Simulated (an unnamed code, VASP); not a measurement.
# CdS (Hawleyite): VASP beside the unnamed code, part 2 of 2

Aim: how closely do two programs agree when they are given the same cell, functional and k mesh? The structure shown is the end of the unnamed-code relaxation below.

VASP 6.6.1 and the unnamed code.

So far: The starting structure; the unnamed code: relaxation, HSE06.

**3. VASP: single point, HSE06**

Level of this step: HSE06; plane waves and PAW (Cd, S) (VASP).

The same cell, functional and mesh now go to VASP, with its own data sets.

Lines of VASP's logs that name or quote its potential files are left out.

The run reads the wave functions of an earlier VASP run, which isn't shown here.

Input file INCAR:

```
SYSTEM = CdS
PREC = Accurate
ENCUT = 400
EDIFF = 1E-06
NELM = 100
ISMEAR = 0
SIGMA = 0.01
LREAL = .FALSE.
ALGO = Normal
LHFCALC = .TRUE.
AEXX = 0.25
GGA = PE
HFSCREEN = 0.208
LASPH = .TRUE.
NBANDS = 15
PRECFOCK = Fast
LORBIT = 11
LWAVE = .FALSE.
LCHARG = .FALSE.
KPAR = 8
ISIF = 2
```

Input file POSCAR:

```
CdS
1.0
    0.0000000000      2.9434000132      2.9434000132
    2.9434000132      0.0000000000      2.9434000132
    2.9434000132      2.9434000132      0.0000000000
Cd S
1 1
Direct
    0.0000000000      0.0000000000      0.0000000000
    0.2500000000      0.2500000000      0.2500000000
```

Input file KPOINTS:

```
Automatic mesh
0
Gamma
6 6 6
0 0 0
```

The projector-augmented-wave data sets are Cd and S (PBE family, release 64).

Started as:

```sh
> mpirun -np 8 vasp_std
```

Numbers of over 12 decimals in the logs are rounded to 6 here.

Log:

```text
[banner, memory and clock lines left out]
running    8 mpi-ranks, on    1 nodes
 distrk:  each k-point on    1 cores,    8 groups
 distr:  one band on    1 cores,    1 groups

 POSCAR found type information on POSCAR CdS
 POSCAR found :  2 types and       2 ions
|                                                                             |
|           W    W    AA    RRRRR   N    N  II  N    N   GGGG   !!!           |
|           W    W   A  A   R    R  NN   N  II  NN   N  G    G  !!!           |
|           W    W  A    A  R    R  N N  N  II  N N  N  G       !!!           |
|           W WW W  AAAAAA  RRRRR   N  N N  II  N  N N  G  GGG   !            |
|           WW  WW  A    A  R   R   N   NN  II  N   NN  G    G                |
|           W    W  A    A  R    R  N    N  II  N    N   GGGG   !!!           |
|                                                                             |
|     For optimal performance we recommend to set                             |
|       NCORE = 2 up to number-of-cores-per-socket                            |
|     NCORE specifies how many cores store one orbital (NPAR=cpu/NCORE).      |
|     This setting can greatly improve the performance of VASP for DFT.       |
|     The default, NCORE=1 might be grossly inefficient on modern             |
|     multi-core architectures or massively parallel machines. Do your        |
|     Unfortunately you need to use the default for GW and RPA                |
|     calculations (for HF NCORE is supported but not extensively tested      |
|     yet).                                                                   |
|                                                                             |

 LDA part: xc-table for (Slater+PW92), standard interpolation
 found WAVECAR, reading the header
 POSCAR, INCAR and KPOINTS ok, starting setup
 FFT: planning ... GRIDC
 FFT: planning ... GRID_SOFT
 FFT: planning ... GRID
 reading WAVECAR
 the WAVECAR file was read successfully
 initial charge from wavefunction
 entering main loop
       N       E                     dE             d eps       ncg     rms          rms(c)
DAV:   1    -0.761515068238E+01   -0.76152E+01   -0.33500E-01   487   0.590E+00    0.165E+00
DAV:   2    -0.761765385234E+01   -0.25032E-02   -0.36285E-02   571   0.250E+00    0.965E-01
DAV:   3    -0.761660611813E+01    0.10477E-02   -0.31882E-03   613   0.695E-01    0.625E-01
DAV:   4    -0.761642881327E+01    0.17730E-03   -0.36875E-04   599   0.189E-01    0.382E-01
DAV:   5    -0.761638926526E+01    0.39548E-04   -0.51418E-05   585   0.589E-02    0.227E-01
DAV:   6    -0.761637459058E+01    0.14675E-04   -0.70808E-06   585   0.237E-02    0.131E-01
DAV:   7    -0.761636886397E+01    0.57266E-05   -0.22554E-06   536   0.128E-02    0.753E-02
DAV:   8    -0.761636667377E+01    0.21902E-05   -0.10083E-06   408   0.806E-03    0.436E-02
DAV:   9    -0.761636607965E+01    0.59412E-06   -0.46855E-07   380   0.562E-03
   1 F= -.76163661E+01 E0= -.76163661E+01  d E =-.225839E-14
```

From OUTCAR (step 3):

```text
ion  position               nearest neighbor table
   1  0.000  0.000  0.000-   2 2.55   2 2.55   2 2.55   2 2.55
   2  0.250  0.250  0.250-   1 2.55   1 2.55   1 2.55   1 2.55

  LATTYP: Found a face centered cubic cell.
 ALAT       =     5.8868000264

 Subroutine GETGRP returns: Found 24 space group operations
 (whereof 24 operations were pure point group operations)

The static configuration has the point symmetry T_d .

 Found     16 irreducible k-points:

   k-points           NKPTS =     16   k-points in BZ     NKDIM =    216   number of bands    NBANDS=     15

   dimension x,y,z NGX =    28 NGY =   28 NGZ =   28
   dimension x,y,z NGXF=    56 NGYF=   56 NGZF=   56

   ENCUT  =  400.0 eV  29.40 Ry    5.42 a.u.   6.79  6.79  6.79*2*pi/ulx,y,z

   NELECT =      18.0000    total number of electrons

 k-points in reciprocal lattice and weights: Automatic mesh
   0.00000000  0.00000000  0.00000000       0.005
   0.16666667  0.00000000  0.00000000       0.037
   0.33333333  0.00000000  0.00000000       0.037
   0.50000000  0.00000000  0.00000000       0.019
   0.16666667  0.16666667  0.00000000       0.028
   0.33333333  0.16666667  0.00000000       0.111
   0.50000000  0.16666667  0.00000000       0.111
  -0.33333333  0.16666667  0.00000000       0.111
  -0.16666667  0.16666667  0.00000000       0.056
[...]
-0.33333333  0.33333333  0.16666667       0.111
  -0.33333333  0.50000000  0.16666667       0.056

  exchange ACFDT corr.  =         0.00000000  see jH, gK, PRB 81, 115126

 average (electrostatic) potential at core
       1 -33.0117       2 -85.7206

 E-fermi :   0.4868

 k-point     1 :       0.0000    0.0000    0.0000
  band No.  band energies     occupation
    ...
      5      -7.8803      2.00000
      6      -7.8803      2.00000
      7       0.4376      2.00000
      8       0.4376      2.00000
      9       0.4376      2.00000
     10       2.5341      0.00000
     11       8.1423      0.00000
     12       8.1423      0.00000
     13       8.1423      0.00000
     14      13.0346      0.00000
    ...

 k-point     2 :       0.1667    0.0000    0.0000
  band No.  band energies     occupation
    ...
      5      -7.8804      2.00000
      6      -7.8804      2.00000
      7      -1.0620      2.00000
      8       0.2296      2.00000
      9       0.2296      2.00000
     10       3.6878      0.00000
     11       7.7682      0.00000
     12       8.4726      0.00000
     13       8.4726      0.00000
     14      12.3125      0.00000
    ...

 k-point     3 :       0.3333    0.0000    0.0000
  band No.  band energies     occupation
    ...
      5      -7.8659      2.00000
      6      -7.8376      2.00000
      7      -3.0813      2.00000
      8      -0.1505      2.00000
      9      -0.1505      2.00000
     10       4.4515      0.00000
     11       8.2847      0.00000
     12       8.6813      0.00000
     13       8.6813      0.00000
     14      12.5335      0.00000
    ...

  Total       -0.0647573     -0.0647573     -0.0647573      0.0000000      0.0000000     -0.0000000
  in kB       -2.0343297     -2.0343297     -2.0343297      0.0000000      0.0000000     -0.0000000
  external PRESSURE =      -2.0343297 kB  Pullay stress =       0.0000000 kB

  energy-cutoff  :      400.00
  volume of cell :       51.00
      direct lattice vectors                 reciprocal lattice vectors
     0.000000000  2.943400013  2.943400013    -0.169871576  0.169871576  0.169871576
     2.943400013  0.000000000  2.943400013     0.169871576 -0.169871576  0.169871576
     2.943400013  2.943400013  0.000000000     0.169871576  0.169871576 -0.169871576

 POSITION                                       TOTAL-FORCE (eV/Angst)
 -----------------------------------------------------------------------------------
      0.00000      0.00000      0.00000         0.000000      0.000000      0.000000
      1.47170      1.47170      1.47170        -0.000000     -0.000000     -0.000000
 -----------------------------------------------------------------------------------
    total drift:                                0.000080      0.000078      0.000050

  FREE ENERGIE OF THE ION-ELECTRON SYSTEM (eV)
  ---------------------------------------------------
  free  energy   TOTEN  =        -7.6163660797 eV

  energy  without entropy=       -7.6163660797  energy(sigma->0) =       -7.61636608

 total charge
# of ion       s       p       d       tot
------------------------------------------
    1        0.395   0.308   9.603  10.306
    2        1.314   2.419   0.000   3.733
--------------------------------------------------
tot          1.708   2.728   9.603  14.039

[... 3 further parts left out ...]
```

The run ends at a pressure of -0.20 GPa.

**4. Differences**

Known differences besides the potentials themselves: exact exchange at q = 0 is treated differently, which shows on coarse meshes; VASP keeps PBE cores, the unnamed code makes them for the functional; fixed occupations in the unnamed code, narrow Gaussian smearing in VASP; the data sets hold 26 valence electrons in the unnamed code (on its PAW soft_1 files) and 18 in VASP; the cutoff is 420 eV in the unnamed code and 400 eV in VASP; the unnamed code's pressure holds a Pulay correction, VASP's none; VASP takes a coarser grid for exact exchange (PRECFOCK = Fast). Total energies have different zeros and are not compared.

Compared:

```tsv
quantity	unnamed code	VASP	difference
pressure (GPa)	0.00	-0.20	+0.20
gap on the k mesh (eV)	2.094	2.096	-0.002
```

A gap on the mesh is an upper bound, since the band edges may lie between its points.

**5. What came out**

- difference in gap on the k mesh (single point, HSE06): -0.0021 eV

What this shows: The difference in gap on the k mesh is -0.0021 eV (single point, HSE06), within the 0.08 eV picked in this series as the mark of a large difference. The data sets hold unlike numbers of valence electrons (26 in the unnamed code and 18 in VASP), so part of the differences may come from the potentials. 1 further pair of this series is not shown here. Such differences can come from data sets, numerical settings and the points named under the comparisons, not from the functional's error against experiment.

[Lines on the potential files, build, host, timing and source positions are cut from VASP's logs without a mark.]

[Logs are printed without paths, hosts, clocks, repeated set-up lines and the standing remarks that a program may print on its own settings, such as how far it seeks lower states.]

[Hosts, paths, dates, database ids (printed as entryN), source tags and the programs' standing remarks are cut or masked in the printed files.]

[VASP runs that did not converge can be left out without a line of their own.]
